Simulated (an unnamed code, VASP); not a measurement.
# Cross-check of TaC between VASP and the unnamed code, part 2 of 2

One calculation is typed for both programs; each brings its own data sets. How far apart do they land? The cell is taken from a series of runs on this material, whose earlier steps may have relaxed, scaled, displaced or heated it; both programs get it as it stands.

VASP 6.6.1 and the unnamed code.

So far: Starting point; VASP: zone-centre phonons, PBEsol, pair 1.

## Step 3: unnamed code: zone-centre phonons, PBEsol, pair 1

Level of this step: the unnamed code beside VASP: Kohn-Sham DFT, plane waves, PBEsol (unnamed code).

The unnamed code runs on its PAW soft_1 files.

The same cell, functional, mesh and smearing now go to the unnamed code, which takes its cutoff from its data sets.

Input file input.yaml:

```yaml
crystal:
  lattice:
    - [0.0, 2.2251057973, 2.175366186]
    - [2.2251057973, 0.0, 2.175366186]
    - [2.2251057973, 2.2251057973, 0.0]
  atoms:
    - { symbol: C, position: [0.5, 0.5, 0.5] }
    - { symbol: Ta, position: [0.0, 0.0, 0.0] }
kpoints:
  mp_grid: { grid: [16, 16, 16] }
hamiltonian:
  xc: pbesol
  pseudopotentials: { kind: paw, paw: { folder: soft_1 }, xc_functional: pbe }
scf:
  occupations: { method: methfessel_paxton, width: 0.2 }
output:
  eigenvalues: true
phonons:
  method: dfpt
```

On the command line:

```sh
$ dft run input.yaml --threads 4 --pin off --max-ram 10240MiB --backend cpu --events-out ev --progress --plain --runs-dir out
```

Numbers of over 12 decimals in the logs are rounded to 6 here.

Log:

```text
zone centre: on kpoints.mp_grid the ground state, and the responses unless they are solved on pairs of k-points, stand on 621 of the mesh's 4096 k-points, reduced under 8 symmetry operations, with k and −k counted as one. Each operation leaves every solved displacement unchanged or reverses it
Engine: dft, x86_64-unknown-linux-gnu
Pseudopotentials: kind: paw
Pseudopotential: C, paw, valence charge 4, recommended cutoff 420 eV (normal), soft_1/C.paw
Pseudopotential: Ta, paw, valence charge 13, recommended cutoff 420 eV (normal), soft_1/Ta.paw
Functional definition: PBEsol
  exchange = pbesol_x
  correlation = pbesol_c
Crystal: 2 atoms, lattice volume = 21.541 Å³
Basis set: ecut = 420 eV, 411 PW (Γ), exchange–correlation on 48×48×48 points (8 copies of the dense FFT grid, shifted against one another)
Bands: 13, of which v1, the nominal top of the filled ones, is band 9 counted from 1 (8 counted from 0)
Symmetry: 16 space group operations
k-points: 621 of 4096 (irreducible under 8 space group operations)
Non-local potential: C, projectors of the file, l = 0: 2, l = 1: 2, l = 2: 1
Non-local potential: Ta, projectors of the file, l = 0: 3, l = 1: 2, l = 2: 2, l = 3: 1
PAW form: soft (Blöchl's): semilocal exchange-correlation on the pseudo side does not see the compensation charge
PAW frozen core: C, regenerated for the run's functional, and the local potential with it (the file was generated under x = pbe(κ = 0.804, μ = 0.219515), c = pbe(β = 0.066725))
PAW frozen core: Ta, regenerated for the run's functional, and the local potential with it (the file was generated under x = pbe(κ = 0.804, μ = 0.219515), c = pbe(β = 0.066725))
PAW one-centre angular grid: C, 110 points (default); XC on 64 Gauss nodes
PAW one-centre angular grid: Ta, 590 points (default); XC on 64 Gauss nodes
Initial density: superposition of atomic densities (chi_scale 0.1, normalization cell, long waves kept (reshape's long-wave potential 0.00 eV rms))
Initial wavefunctions: pseudopotential atomic-orbital guess
Functional: x = pbesol(κ = 0.804, μ = 0.123457), c = pbesol(β = 0.046)
SCF iter   1: F=—  HF=-10056.302811 eV  |F-HF|=—  |Δ(HF+E_count)|=         —  Δρ=1.06e-1  dr2=3.34e0  ethr=3.10e-3  ⟨swp⟩=5.0  Hψ=87349  notcnv=0  defer=2
automatic band count: the SCF goes on with 17 bands, as 13 were too few: they end inside the smearing window of the response
preconditioner: auto → none  [metal: Δε(μ)=0.028 eV  Ē_g=15.521 eV  σ=0.200 eV  W_gap=0.12  n_scr=8 (ndim 8)  ℏωp=24.0 eV  f_vac=0.000  D(μ)=0.59/eV (n_scr^D=0)  sad-step TF]
SCF iter   2: F=—  HF=-10055.937225 eV  |F-HF|=—  |Δ(HF+E_count)|=   3.66e-1  S|Δr|=    0.00e0  Δρ=7.93e-2  dr2=1.90e0  ethr=3.10e-3  ⟨swp⟩=1.4  Hψ=15797  notcnv=0  defer=304
SCF iter   3: F=—  HF=-10055.468380 eV  |F-HF|=—  |Δ(HF+E_count)|=   4.69e-1  S|Δr|=    0.00e0  Δρ=1.97e-2  dr2=1.13e-1  ethr=3.10e-3  ⟨swp⟩=2.0  Hψ=14628  notcnv=0  defer=304
SCF iter   4: F=—  HF=-10055.439113 eV  |F-HF|=—  |Δ(HF+E_count)|=   2.93e-2  S|Δr|=    0.00e0  Δρ=7.87e-4  dr2=7.75e-5  ethr=6.63e-4  ⟨swp⟩=1.1  Hψ=15237  notcnv=0  defer=1592
SCF iter   5: F=—  HF=-10055.439155 eV  |F-HF|=—  |Δ(HF+E_count)|=   4.20e-5  S|Δr|=    0.00e0  Δρ=1.03e-4  dr2=8.50e-7  ethr=4.56e-7  ⟨swp⟩=2.1  Hψ=12282  notcnv=0  defer=1631
SCF iter   6: F=—  HF=-10055.439155 eV  |F-HF|=—  |Δ(HF+E_count)|=   2.64e-7  S|Δr|=    0.00e0  Δρ=1.52e-5  dr2=2.88e-8  ethr=5.00e-9  ⟨swp⟩=2.6  Hψ=14039  notcnv=0  defer=1700
SCF iter   7: F=—  HF=-10055.439155 eV  |F-HF|=—  |Δ(HF+E_count)|=   2.75e-9  S|Δr|=    0.00e0  Δρ=2.86e-6  dr2=1.33e-9  ethr=1.70e-10  ⟨swp⟩=2.5  Hψ=13531  notcnv=0  defer=1700
SCF iter   8: F=—  HF=-10055.439155 eV  |F-HF|=—  |Δ(HF+E_count)|=  1.02e-10  S|Δr|=    0.00e0  Δρ=2.85e-7  dr2=1.02e-11  ethr=7.80e-12  ⟨swp⟩=1.8  Hψ=10146  notcnv=0  defer=1700
SCF iter   9: F=-10055.439155 eV  HF=-10055.439155 eV  |F-HF|=0.00e0  |Δ(HF+E_count)|=  3.64e-12  S|Δr|=    0.00e0  Δρ=2.10e-8  dr2=7.21e-14  ethr=1.00e-12  ⟨swp⟩=10.3  Hψ=47174  notcnv=0
SCF 1 converged in 9 iterations: F = -10055.439155 eV  dr2 = 7.21e-14
  greatest PAW one-centre occupation: 0.999 electrons in one spin orbital (limit 2), on the Ta atom at site 1 (counted from 0), in its partial waves of l = 0
DFPT response loops at Γ: preconditioner auto → Kerker (q_TF=auto, 2.623 Å⁻¹) (partly filled bands, converged f_vac=0.000); β = 1.00, the filter's whole step (`scf.mixing.beta` (0.50) is not read by the response loops under this deck's `scf.mixing.preconditioner`; to damp them name `kerker` or `kerker_dos`, under which they read `scf.mixing.beta`, and type it under 1.00, their step now; both keys bind the ground state too); Broyden in place of MSR1
SCF converged after 9 iterations
Stability not checked: this state was not tested for a lower state beside it, because cold or Methfessel-Paxton smearing, or corrected tetrahedra, fill the levels in a way that the test cannot read (fill_not_monotonic; see scf.lower_state_search)
Free energy (F): -10055.439155 eV
Harris-Foulkes:  -10055.439155 eV  (|F-HF|=0.00e0)
Internal energy: -10055.441070 eV  (E = F + TS)
E sigma→0 (E₀):  -10055.439633 eV
Entropy (-TS):   0.001915 eV (0.957 meV/atom)
Fermi energy:    20.320983 eV
--- Per-component energies (eV) ---
  E_band       = -58.752571
  E_kinetic    = 482.101620
  E_local      = -532.091168  (includes V_loc(G=0)·N_el)
  E_nonlocal   = 15.153060
  E_hartree    = 191.439288
  E_xc         = -367.512365
  E_vxc        = -293.883190  (∫ρ·V_xc dr)
  E_paw        = -8277.545138  (= ΣΔE_a)
  E_vpaw       = -112.911586  (= ΣTr[D̂ρ^β])
  E_aug_tail   = 0.000119  (compensation charges beyond the density's cutoff)
  E_ewald      = -1567.221299
  E_core_change = 0.234813  (= ΣΔE_core)
  E_smearing   = 0.001915  (= −TS)
  E_closure    = 0.000000  (closes the sum)
  Σ components = -10055.439155   (vs F -10055.439155, Δ=0.00e0)
--- Band table (eV; the first three rows and the last of 621) ---
  k-point 0: bands = [... 5 lower, 18.8383, 18.8383, 19.1084, 19.7909, 19.7909, 19.9351, 20.8514, 21.1291, ... 4 higher]
  k-point 1: bands = [... 5 lower, 18.3102, 18.5840, 18.7733, 19.4051, 19.5073, 20.2103, 21.7204, 21.9889, ... 4 higher]
  k-point 2: bands = [... 5 lower, 17.2748, 17.7177, 17.8723, 19.5763, 19.6690, 20.6351, 23.0910, 23.3856, ... 4 higher]
  k-point 620: bands = [... 5 lower, 15.5669, 15.9142, 18.4697, 18.4697, 23.0747, 24.6084, 24.6084, 27.6544, ... 4 higher]
--- Phonons (Γ-DFPT): 4 representative perturbations + reference, on 621 of 4096 k-points (Σ response iterations 12) ---
  k mesh reduced under 8 symmetry operations, with k and −k counted as one. Each operation leaves every solved displacement unchanged or reverses it
  ASR residual: 1.814e-5 → 0.000e0 eV/Å²; symmetrization residual: 1.409e-7 eV/Å²
  ASR residual per site (eV/Å²): 1.81e-5 8.95e-6
  Γ frequencies (cm⁻¹): 0.00 0.00 0.00 550.43 550.43 637.79
  non-analytic LO–TO correction: not included (Born effective charges unavailable; polar crystals: no LO–TO splitting at Γ)
```

It took 66 s on 4 threads of Intel Xeon at 2.50GHz (Skylake/Cascade Lake), shared host; peak memory 0.83 GiB.

## Step 4: Comparison

Known differences besides the potentials themselves: the data sets hold 17 valence electrons in the unnamed code (on its PAW soft_1 files) and 15 in VASP; the cutoff is 420 eV in the unnamed code and 600 eV in VASP; the unnamed code makes its cores anew for this functional, VASP keeps those of its PBE data sets. Total energies have different zeros and are not compared.

Compared:

```
                  quantity  unnamed  VASP  difference
optical mode 1 to 2 (cm⁻¹)   550.4  551.4     -0.18 %
     optical mode 3 (cm⁻¹)   637.8  639.0     -0.20 %
```

Modes are paired by rising frequency, not by their patterns, so a pair may set unlike modes beside each other; they are those without the splitting of longitudinal modes.

## Step 5: unnamed code: zone-centre phonons, PBEsol, pair 2

Second derivatives magnify differences that forces hide, and they need a tight electronic threshold. The cell compared in this pair holds 21.71 Å³, against 21.54 Å³ for the pair before.

The cell is taken from a series of runs on this material, whose earlier steps may have relaxed, scaled, displaced or heated it; both programs get it as it stands.

input.yaml, the sections that differ from step 3:

```yaml
crystal:
  lattice:
    - [0.0, 2.2222989189, 2.1975638001]
    - [2.2222989189, 0.0, 2.1975638001]
    - [2.2222989189, 2.2222989189, 0.0]
  atoms:
    - { symbol: C, position: [0.5, 0.5, 0.5] }
    - { symbol: Ta, position: [0.0, 0.0, 0.0] }
# kpoints, hamiltonian, scf, output, phonons: as in step 3
```

Log:

```text
[...]
Crystal: 2 atoms, lattice volume = 21.706 Å³
Basis set: ecut = 420 eV, 411 PW (Γ), exchange–correlation on 48×48×48 points (8 copies of the dense FFT grid, shifted against one another)
Bands: 13, of which v1, the nominal top of the filled ones, is band 9 counted from 1 (8 counted from 0)
Symmetry: 16 space group operations
k-points: 621 of 4096 (irreducible under 8 space group operations)
[...]
k-point 2: bands = [... 5 lower, 17.1332, 17.6115, 17.6870, 19.4370, 19.4820, 20.4628, 22.9804, 23.1326, ... 4 higher]
  k-point 620: bands = [... 5 lower, 15.4593, 15.6454, 18.3566, 18.3566, 22.8643, 24.3915, 24.3915, 27.3174, ... 4 higher]
[...]
ASR residual: 1.729e-4 → 0.000e0 eV/Å²; symmetrization residual: 1.198e-7 eV/Å²
  ASR residual per site (eV/Å²): 1.73e-4 7.25e-5
  Γ frequencies (cm⁻¹): 0.00 0.00 0.00 558.42 558.42 601.66
[...]
[key lines of the parts left out:]
SCF converged after 8 iterations
Free energy (F): -10055.456961 eV
Fermi energy:    20.132977 eV
```

The job ended after 54 s (4 threads of Intel Xeon at 2.50GHz (Skylake/Cascade Lake), shared host; peak memory 0.84 GiB).

## Step 6: VASP: zone-centre phonons, PBEsol, pair 2

The same cell, functional, mesh and smearing now go to VASP, with its own data sets.

Input file INCAR:

```
SYSTEM = TaC
PREC = Accurate
ENCUT = 600
EDIFF = 1E-08
NELM = 120
ISMEAR = 1
SIGMA = 0.2
LREAL = .FALSE.
ALGO = Normal
GGA = PS
NBANDS = 13
LASPH = .TRUE.
LORBIT = 11
LWAVE = .FALSE.
LCHARG = .FALSE.
ISIF = 2
IBRION = 8
GGA_COMPAT = .FALSE.
KPAR = 2
```

Input file POSCAR:

```
TaC
1.0
    0.0000000000      2.2222989189      2.1975638001
    2.2222989189      0.0000000000      2.1975638001
    2.2222989189      2.2222989189      0.0000000000
C Ta
1 1
Direct
    0.5000000000      0.5000000000      0.5000000000
    0.0000000000      0.0000000000      0.0000000000
```

Input file KPOINTS:

```
Automatic mesh
0
Gamma
16 16 16
0 0 0
```

Potentials, in the order of the species: C and Ta_pv (PBE family, release 64).

On the command line:

```sh
$ mpirun -np 2 vasp_std
```

Log:

```text
[banner, memory and clock lines left out]
running    2 mpi-ranks, on    1 nodes
[...]
[... a notice as in an earlier step ...]

 LDA part: xc-table for (Slater+PW92), standard interpolation
 POSCAR, INCAR and KPOINTS ok, starting setup
[...]
entering main loop
       N       E                     dE             d eps       ncg     rms          rms(c)
DAV:   1     0.872760010447E+02    0.87276E+02   -0.86888E+03  9082   0.127E+03
DAV:   2    -0.237343235142E+02   -0.11101E+03   -0.10594E+03 10974   0.319E+02
DAV:   3    -0.267460091086E+02   -0.30117E+01   -0.29818E+01 11132   0.467E+01
DAV:   4    -0.267676003558E+02   -0.21591E-01   -0.21555E-01 10149   0.423E+00
[...]
DAV:  13    -0.235200630438E+02    0.39833E-06   -0.27497E-07 11139   0.470E-03    0.294E-03
DAV:  14    -0.235200630304E+02    0.13433E-07   -0.67697E-08 10704   0.205E-03    0.217E-04
DAV:  15    -0.235200630363E+02   -0.59324E-08   -0.17614E-09  4932   0.395E-04
   1 F= -.23520063E+02 E0= -.23520956E+02  d E =0.267950E-02
[...]
RMM:  14    -0.168754404095E+00   -0.34091E-07   -0.47434E-08 28142   0.385E-05    0.413E-06
RMM:  15    -0.168754453953E+00   -0.49858E-07   -0.24669E-08 29944   0.276E-05    0.147E-06
RMM:  16    -0.168754459944E+00   -0.59912E-08   -0.18319E-08 25774   0.150E-05    0.147E-06
 first order change of Fermi-energy  -0.45645E-05
 force on displaced ion       2 direction 1 : -12.961   0.000   0.000
 Linear response progress:
  Degree of freedom:   4/  4
       N       E                     dE             d eps       ncg     rms          rms(c)
RMM:   1    -0.139981497678E+00   -0.13998E+00    0.10996E+01  9439   0.267E+01
RMM:   2    -0.169362498170E+00   -0.29381E-01   -0.27232E-02 13930   0.160E+00    0.126E-01
RMM:   3    -0.168345131826E+00    0.10174E-02   -0.19790E-03 16543   0.346E-01    0.618E-02
RMM:   4    -0.167544250270E+00    0.80088E-03   -0.27632E-04 17560   0.132E-01    0.207E-02
[...]
RMM:  17    -0.167279635650E+00   -0.19485E-07   -0.64333E-09 14826   0.100E-05    0.412E-07
RMM:  18    -0.167279646591E+00   -0.10940E-07   -0.11892E-08 12396   0.611E-06    0.133E-07
RMM:  19    -0.167279643796E+00    0.27950E-08   -0.30838E-09  5734   0.375E-06    0.701E-08
 first order change of Fermi-energy   0.22688E-03
 force on displaced ion       2 direction 3 :   0.000   0.000 -15.043
 Linear response finished
```

OUTCAR, selected parts (step 6):

```text
  Total        0.1080716      0.1080716      1.2579482      0.0000000     -0.0000000      0.0000000
  in kB        7.9771150      7.9771150     92.8532071      0.0000000     -0.0000000      0.0000000
  external PRESSURE =      36.2691457 kB  Pullay stress =       0.0000000 kB

 POSITION                                       TOTAL-FORCE (eV/Angst)
 -----------------------------------------------------------------------------------
      2.22230      2.22230      2.19756        -0.000000      0.000000      0.000000
      0.00000      0.00000      0.00000         0.000000     -0.000000     -0.000000
 -----------------------------------------------------------------------------------
    total drift:                                0.000000      0.000000      0.000000

[... 1 part as in an earlier step ...]

[... 1 further part left out ...]
```

## Step 7: Comparison

What differs besides the data sets and the points named for the pairs above, as far as they apply: the data sets hold 17 valence electrons in the unnamed code (on its PAW soft_1 files) and 15 in VASP. Total energies have different zeros and are not compared.

Compared:

| quantity | unnamed code | VASP | difference |
| --- | --- | --- | --- |
| optical mode 1 to 2 (cm⁻¹) | 558.4 | 559.5 | -0.19 % |
| optical mode 3 (cm⁻¹) | 601.7 | 602.8 | -0.18 % |

Modes are paired by rising frequency, not by their patterns, so a pair may set unlike modes beside each other; they are those without the splitting of longitudinal modes.

## Step 8: Results

```
r.m.s. difference of the optical zone-centre modes, each program's sorted by frequency (zone-centre phonons, PBEsol, pair 1) : 1.1 cm⁻¹
r.m.s. difference of the optical zone-centre modes, each program's sorted by frequency (zone-centre phonons, PBEsol, pair 2) : 1.1 cm⁻¹
```

In words: The r.m.s. difference of the optical zone-centre modes, each program's sorted by frequency is 1.1 cm⁻¹ (zone-centre phonons, PBEsol, pair 1). The data sets hold unlike numbers of valence electrons (17 in the unnamed code and 15 in VASP), so part of the differences may come from the potentials. Such differences can come from data sets, numerical settings and the points named under the comparisons, not from the functional's error against experiment.

[Lines on the potential files, build, host, timing and source positions are cut from VASP's logs without a mark.]

[Logs are printed without paths, hosts, clocks, repeated set-up lines and the standing remarks that a program may print on its own settings, such as how far it seeks lower states.]

[Hosts, paths, dates, database ids (printed as entryN), source tags and the programs' standing remarks are cut or masked in the printed files.]

[VASP runs that did not converge can be left out without a line of their own.]
